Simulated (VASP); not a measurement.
# GaCu3 (Pm-3m) in VASP: single point with PBEsol

Aim: the single point of GaCu3 with PBEsol.

Program: VASP 6.6.1. These are calculated values, not measurements. Logs are shortened: lines on timing, memory, paths and dates and some standing lists are left out, and cuts for length are marked.

### 1 The cell of the first run

It takes space group Pm-3m (No. 221, cubic). Conventional cell: a = 3.645 Å, b = 3.645 Å, c = 3.645 Å, α = 90.00°, β = 90.00°, γ = 90.00°. Within 3.4 Å of Ga (site symmetry m-3m) lie 12 Cu at 2.58 Å. Cu (site symmetry 4/mmm) has 4 Ga at 2.58 Å and 8 Cu at 2.58 Å within 3.4 Å.

### 2 Single point, PBEsol

INCAR

```
ALGO     = Normal         # electronic algorithm
EDIFF    = 1E-6           # SCF threshold, eV
ENCUT    = 820            # plane-wave cutoff, eV
GGA      = PS             # functional
GGA_COMPAT= False        
ISIF     = 2              # what is computed and relaxed
ISMEAR   = 0              # smearing method
LASPH    = True           # aspherical terms in the spheres
LCHARG   = False          # write CHGCAR
LREAL    = False          # projectors in reciprocal space
LWAVE    = False          # write WAVECAR
NBANDS   = 43             # bands
NELM     = 120            # most SCF steps
PREC     = Accurate       # precision mode
SIGMA    = 0.1            # smearing width, eV
```

KPOINTS

```
k-points
0
Gamma
  12 12 12
```

POSCAR

```
GaCu3
1.0
    3.6453948600      0.0000000000      0.0000000000
    0.0000000000      3.6453948600      0.0000000000
    0.0000000000      0.0000000000      3.6453948600
Ga Cu
1 3
Direct
    0.0000000000      0.0000000000      0.0000000000
    0.5000000000      0.0000000000      0.5000000000
    0.5000000000      0.5000000000      0.0000000000
    0.0000000000      0.5000000000      0.5000000000
```

Potentials or basis: VASP PAW PBE potentials, release 64 (Ga_d, Cu_sv_GW).

Command:

```
> cat potpaw_PBE.64/Ga_d/POTCAR potpaw_PBE.64/Cu_sv_GW/POTCAR > POTCAR
> mpirun -np 1 vasp_std > vasp.out
```

OUTCAR:

```text
EDIFF = 1E-6
   ENCUT = 820
   GGA = PS
   ISIF = 2
   ISMEAR = 0
   LASPH = True
   LREAL = False
   NELM = 120
   PREC = Accurate

 ion  position               nearest neighbor table
   1  0.000  0.000  0.000-   2 2.58   3 2.58   4 2.58   2 2.58   4 2.58   3 2.58   4 2.58   4 2.58
                             2 2.58   3 2.58   2 2.58   3 2.58
   2  0.500  0.000  0.500-   1 2.58   3 2.58   4 2.58   1 2.58   3 2.58   3 2.58   4 2.58   3 2.58
                             1 2.58   4 2.58   1 2.58   4 2.58
   3  0.500  0.500  0.000-   1 2.58   2 2.58   4 2.58   2 2.58   4 2.58   1 2.58   2 2.58   2 2.58
                             1 2.58   4 2.58   4 2.58   1 2.58
   4  0.000  0.500  0.500-   1 2.58   2 2.58   3 2.58   1 2.58   3 2.58   1 2.58   2 2.58   1 2.58
                             2 2.58   3 2.58   3 2.58   2 2.58

  LATTYP: Found a simple cubic cell.
 ALAT       =     3.6453948600

  Lattice vectors:

 A1 = (   3.6453948600,   0.0000000000,   0.0000000000)
 A2 = (   0.0000000000,   3.6453948600,   0.0000000000)
 A3 = (   0.0000000000,   0.0000000000,   3.6453948600)

Analysis of symmetry for initial positions (statically):
=====================================================================
 Subroutine PRICEL returns:
 Original cell was already a primitive cell.

 Routine SETGRP: Setting up the symmetry group for a
 simple cubic supercell.

 Subroutine GETGRP returns: Found 48 space group operations
 (whereof 48 operations were pure point group operations)
 out of a pool of 48 trial point group operations.

The static configuration has the point symmetry O_h .

Analysis of symmetry for dynamics (positions and initial velocities):
=====================================================================
 Subroutine PRICEL returns:
 Original cell was already a primitive cell.

 Routine SETGRP: Setting up the symmetry group for a
 simple cubic supercell.

 Subroutine GETGRP returns: Found 48 space group operations
 (whereof 48 operations were pure point group operations)
 out of a pool of 48 trial point group operations.

The dynamic configuration has the point symmetry O_h .

 Subroutine INISYM returns: Found 48 space group operations
 (whereof 48 operations are pure point group operations),
 and found     1 'primitive' translations

----------------------------------------------------------------------------------------

                                     Primitive cell

  volume of cell :      48.4433

  direct lattice vectors                    reciprocal lattice vectors
     3.645394860  0.000000000  0.000000000     0.274318706  0.000000000  0.000000000
     0.000000000  3.645394860  0.000000000     0.000000000  0.274318706  0.000000000
     0.000000000  0.000000000  3.645394860     0.000000000  0.000000000  0.274318706

  length of vectors
     3.645394860  3.645394860  3.645394860     0.274318706  0.274318706  0.274318706

  position of ions in fractional coordinates (direct lattice)
     0.000000000  0.000000000  0.000000000
     0.500000000  0.000000000  0.500000000
     0.500000000  0.500000000  0.000000000
     0.000000000  0.500000000  0.500000000

  ion indices of the primitive-cell ions
   primitive index   ion index
                 1           1
                 2           2
                 3           3
                 4           4

----------------------------------------------------------------------------------------

 KPOINTS: k-points

Automatic generation of k-mesh.
 Grid dimensions read from file:
 generate k-points for:   12   12   12

 Generating k-lattice:

  Cartesian coordinates                     Fractional coordinates (reciprocal lattice)
     0.022859892  0.000000000  0.000000000     0.083333333  0.000000000  0.000000000
     0.000000000  0.022859892  0.000000000     0.000000000  0.083333333  0.000000000
     0.000000000  0.000000000  0.022859892     0.000000000  0.000000000  0.083333333

  Length of vectors
     0.022859892  0.022859892  0.022859892

  Shift w.r.t. Gamma in fractional coordinates (k-lattice)
     0.000000000  0.000000000  0.000000000

 Subroutine IBZKPT returns following result:
 ===========================================

 Found     84 irreducible k-points:

 Following reciprocal coordinates:
            Coordinates               Weight
  0.000000  0.000000  0.000000      1.000000
  0.083333  0.000000  0.000000      6.000000
  0.166667  0.000000  0.000000      6.000000
  0.250000  0.000000  0.000000      6.000000
  0.333333  0.000000  0.000000      6.000000
  0.416667  0.000000  0.000000      6.000000
[... 16 lines left out ...]
  0.333333  0.333333  0.000000     12.000000
  0.416667  0.333333  0.000000     24.000000
 [... further k-points ...]
   k-points           NKPTS =     84   k-points in BZ     NKDIM =     84   number of bands    NBANDS=     43
   number of dos      NEDOS =    301   number of ions     NIONS =      4
   total plane-waves  NPLWV =  46656
   dimension x,y,z NGX =    36 NGY =   36 NGZ =   36
   dimension x,y,z NGXF=    72 NGYF=   72 NGZF=   72
   ions per type =               1   3
   NGX,Y,Z   is equivalent  to a cutoff of  16.42, 16.42, 16.42 a.u.
   NGXF,Y,Z  is equivalent  to a cutoff of  32.84, 32.84, 32.84 a.u.
 SYSTEM =  unknown system
   PREC   = accura    normal or accurate (medium, high low for compatibility)
   ISTART =      0    job   : 0-new  1-cont  2-samecut
   ICHARG =      2    charge: 1-file 2-atom 10-const
   ISPIN  =      1    spin polarized calculation?
   LNONCOLLINEAR =      F non collinear calculations
   LSORBIT =      F    spin-orbit coupling
   LASPH  =      T    aspherical Exc in radial PAW
   ENCUT  =  820.0 eV  60.27 Ry    7.76 a.u.   8.51  8.51  8.51*2*pi/ulx,y,z
   NELM   =    120;   NELMIN=  2; NELMDL= -5     # of ELM steps
   EDIFF  = 0.1E-05   stopping-criterion for ELM
   LREAL  =      F    real-space projection
   EDIFFG = 0.1E-04   stopping-criterion for IOM
   NSW    =      0    number of steps for IOM
   IBRION =     -1    ionic relax: 0-MD 1-quasi-New 2-CG
   NFREE  =      0    steps in history (QN), initial steepest desc. (CG)
   ISIF   =      2    stress and relaxation
   ISYM   =      2    0-nonsym 1-usesym 2-fastsym
   POTIM  = 0.5000    time-step for ionic-motion
   TEBEG  =    0.0;   TEEND  =   0.0 temperature during run
   PSTRESS=    0.0 pullay stress
   NELECT =      70.0000    total number of electrons
   NUPDOWN=      -1.0000    fix difference up-down
   EMIN   =  10.00;   EMAX   =-10.00  energy-range for DOS
   EFERMI =   0.00;   METHOD = LEGACY
   ISMEAR =     0;   SIGMA  =   0.10  broadening in eV -4-tet -1-fermi 0-gaus
   EFERMI_NEDOS =   21; number of points for ismear=-14 and -15
   IALGO  =     38    algorithm
   IMIX   =      4    mixing-type and parameters
     AMIX     =   0.40;   BMIX     =  1.00
     AMIX_MAG =   1.60;   BMIX_MAG =  1.00
  volume/ion in A,a.u.               =      12.11        81.73
  Fermi-wavevector in a.u.,A,eV,Ry     =   1.850815  3.497533 46.606960  3.425515
  Thomas-Fermi vector in A             =   2.900917
   LORBIT       =      0    0 simple, 1 ext, 2 COOP (PROOUT), +10 PAW based schemes
   GGA     = PS    functional components
   LHFCALC =     F    Hartree Fock is set to
   AEXX    =    0.0000 exact exchange contribution
   IVDW    =     0    specifies the selected vdW correction
   LEPSILON=     F    determine dielectric tensor
   LRPA    =     F    only Hartree local field effects (RPA)
 non-spin polarized calculation
 Gauss-broadening in eV      SIGMA  =   0.10
  energy-cutoff  :      820.00
  volume of cell :       48.44
 maximum number of plane-waves:      2612
 NGX is ok and might be reduce to    36
   NGX = 17   NGY = 17   NGZ = 17

 number of electron      70.0000002 magnetization

 Free energy of the ion-electron system (eV)
  ---------------------------------------------------
  ext. energy  EPLUGINS =         0.00000000
  ---------------------------------------------------
  free energy    TOTEN  =       -16.96211579 eV

  energy without entropy =      -16.95602094  energy(sigma->0) =      -16.95906836

 E-fermi :   8.0998     XC(G=0): -13.4562

 val. band max:        8.0861812817   @ k =   0.0833   0.0833   0.0000
 cond. band min:       8.1424076280   @ k =   0.2500   0.1667   0.1667
 fundamental gap:      0.0562263463
 Fermi energy:         8.0997521615

 k-point     1 :       0.0000    0.0000    0.0000
  band No.  band energies     occupation
      1    -104.5840      2.00000
      2    -104.5714      2.00000
      3    -104.5714      2.00000
      4     -62.1491      2.00000
      5     -62.1491      2.00000
      6     -62.1491      2.00000
[... 35 lines left out ...]
     42      18.3423      0.00000
     43      19.8893      0.00000

 k-point     2 :       0.0833    0.0000    0.0000
  band No.  band energies     occupation
      1    -104.5838      2.00000
      2    -104.5716      2.00000
      3    -104.5715      2.00000
      4     -62.1486      2.00000
      5     -62.1486      2.00000
      6     -62.1484      2.00000
[... 35 lines left out ...]
     42      18.3119      0.00000
     43      19.6464      0.00000

 k-point     3 :       0.1667    0.0000    0.0000
  band No.  band energies     occupation
      1    -104.5831      2.00000
      2    -104.5723      2.00000
      3    -104.5716      2.00000
      4     -62.1473      2.00000
      5     -62.1473      2.00000
      6     -62.1471      2.00000
[... 35 lines left out ...]
     42      17.2319      0.00000
     43      18.6544      0.00000

 k-point     4 :       0.2500    0.0000    0.0000
  band No.  band energies     occupation
      1    -104.5823      2.00000
      2    -104.5731      2.00000
      3    -104.5715      2.00000
      4     -62.1453      2.00000
      5     -62.1453      2.00000
      6     -62.1447      2.00000
[... 863 lines left out ...]
     42      18.5658      0.00000
     43      19.8016      0.00000

 k-point    23 :       0.3333    0.3333    0.0000
  band No.  band energies     occupation
      1    -104.5792      2.00000
      2    -104.5748      2.00000
      3    -104.5733      2.00000
      4     -62.1573      2.00000
      5     -62.1388      2.00000
      6     -62.1368      2.00000
[... 35 lines left out ...]
     42      17.4545      0.00000
     43      20.2019      0.00000

 k-point    24 :       0.4167    0.3333    0.0000
  band No.  band energies     occupation
      1    -104.5782      2.00000
      2    -104.5753      2.00000
      3    -104.5736      2.00000
      4     -62.1592      2.00000
      5     -62.1373      2.00000
      6     -62.1367      2.00000
[... 35 lines left out ...]
     42      17.8926      0.00000
     43      19.3611      0.00000

 [... further k-points ...]

------------------------ aborting loop because EDIFF is reached ----------------------------------------

  FORCE on cell =-STRESS in cart. coord.  units (eV):
  Direction    XX          YY          ZZ          XY          YZ          ZX
  --------------------------------------------------------------------------------------
  -------------------------------------------------------------------------------------
  Total       -0.7574524     -0.7574524     -0.7574524      0.0000000     -0.0000000      0.0000000
  in kB      -25.0514106    -25.0514106    -25.0514106      0.0000000     -0.0000000      0.0000000
  external PRESSURE =     -25.0514106 kB  Pullay stress =       0.0000000 kB

 VOLUME and BASIS-vectors are now :
 -----------------------------------------------------------------------------
  energy-cutoff  :      820.00
  volume of cell :       48.44
      direct lattice vectors                 reciprocal lattice vectors
     3.645394860  0.000000000  0.000000000     0.274318706  0.000000000  0.000000000
     0.000000000  3.645394860  0.000000000     0.000000000  0.274318706  0.000000000
     0.000000000  0.000000000  3.645394860     0.000000000  0.000000000  0.274318706

 POSITION                                       TOTAL-FORCE (eV/Angst)
 -----------------------------------------------------------------------------------
      0.00000      0.00000      0.00000         0.000000      0.000000      0.000000
      1.82270      0.00000      1.82270         0.000000      0.000000      0.000000
      1.82270      1.82270      0.00000         0.000000      0.000000      0.000000
      0.00000      1.82270      1.82270         0.000000      0.000000      0.000000
 -----------------------------------------------------------------------------------
    total drift:                                0.000000      0.000000      0.000000

  FREE ENERGIE OF THE ION-ELECTRON SYSTEM (eV)
  ---------------------------------------------------
  free  energy   TOTEN  =       -16.9621157900 eV

  energy  without entropy=      -16.9560209383  energy(sigma->0) =      -16.95906836
```

It took 4.9 min on 1 thread of Intel Xeon Platinum 8375C at 2.90GHz (Ice Lake), shared host; peak memory 0.44 GiB.

What came out:

```
Free energy            : -16.9621 eV
Pressure               : -2.5 GPa
Band gap on the k mesh : zero (bands 35 and 36 overlap by 5.21 eV)
```

Caveat: the PAW data sets were made with another functional, which shifts forces and pressure a little.

The gap in the log of VASP goes by the Fermi energy; the results here count the filled bands.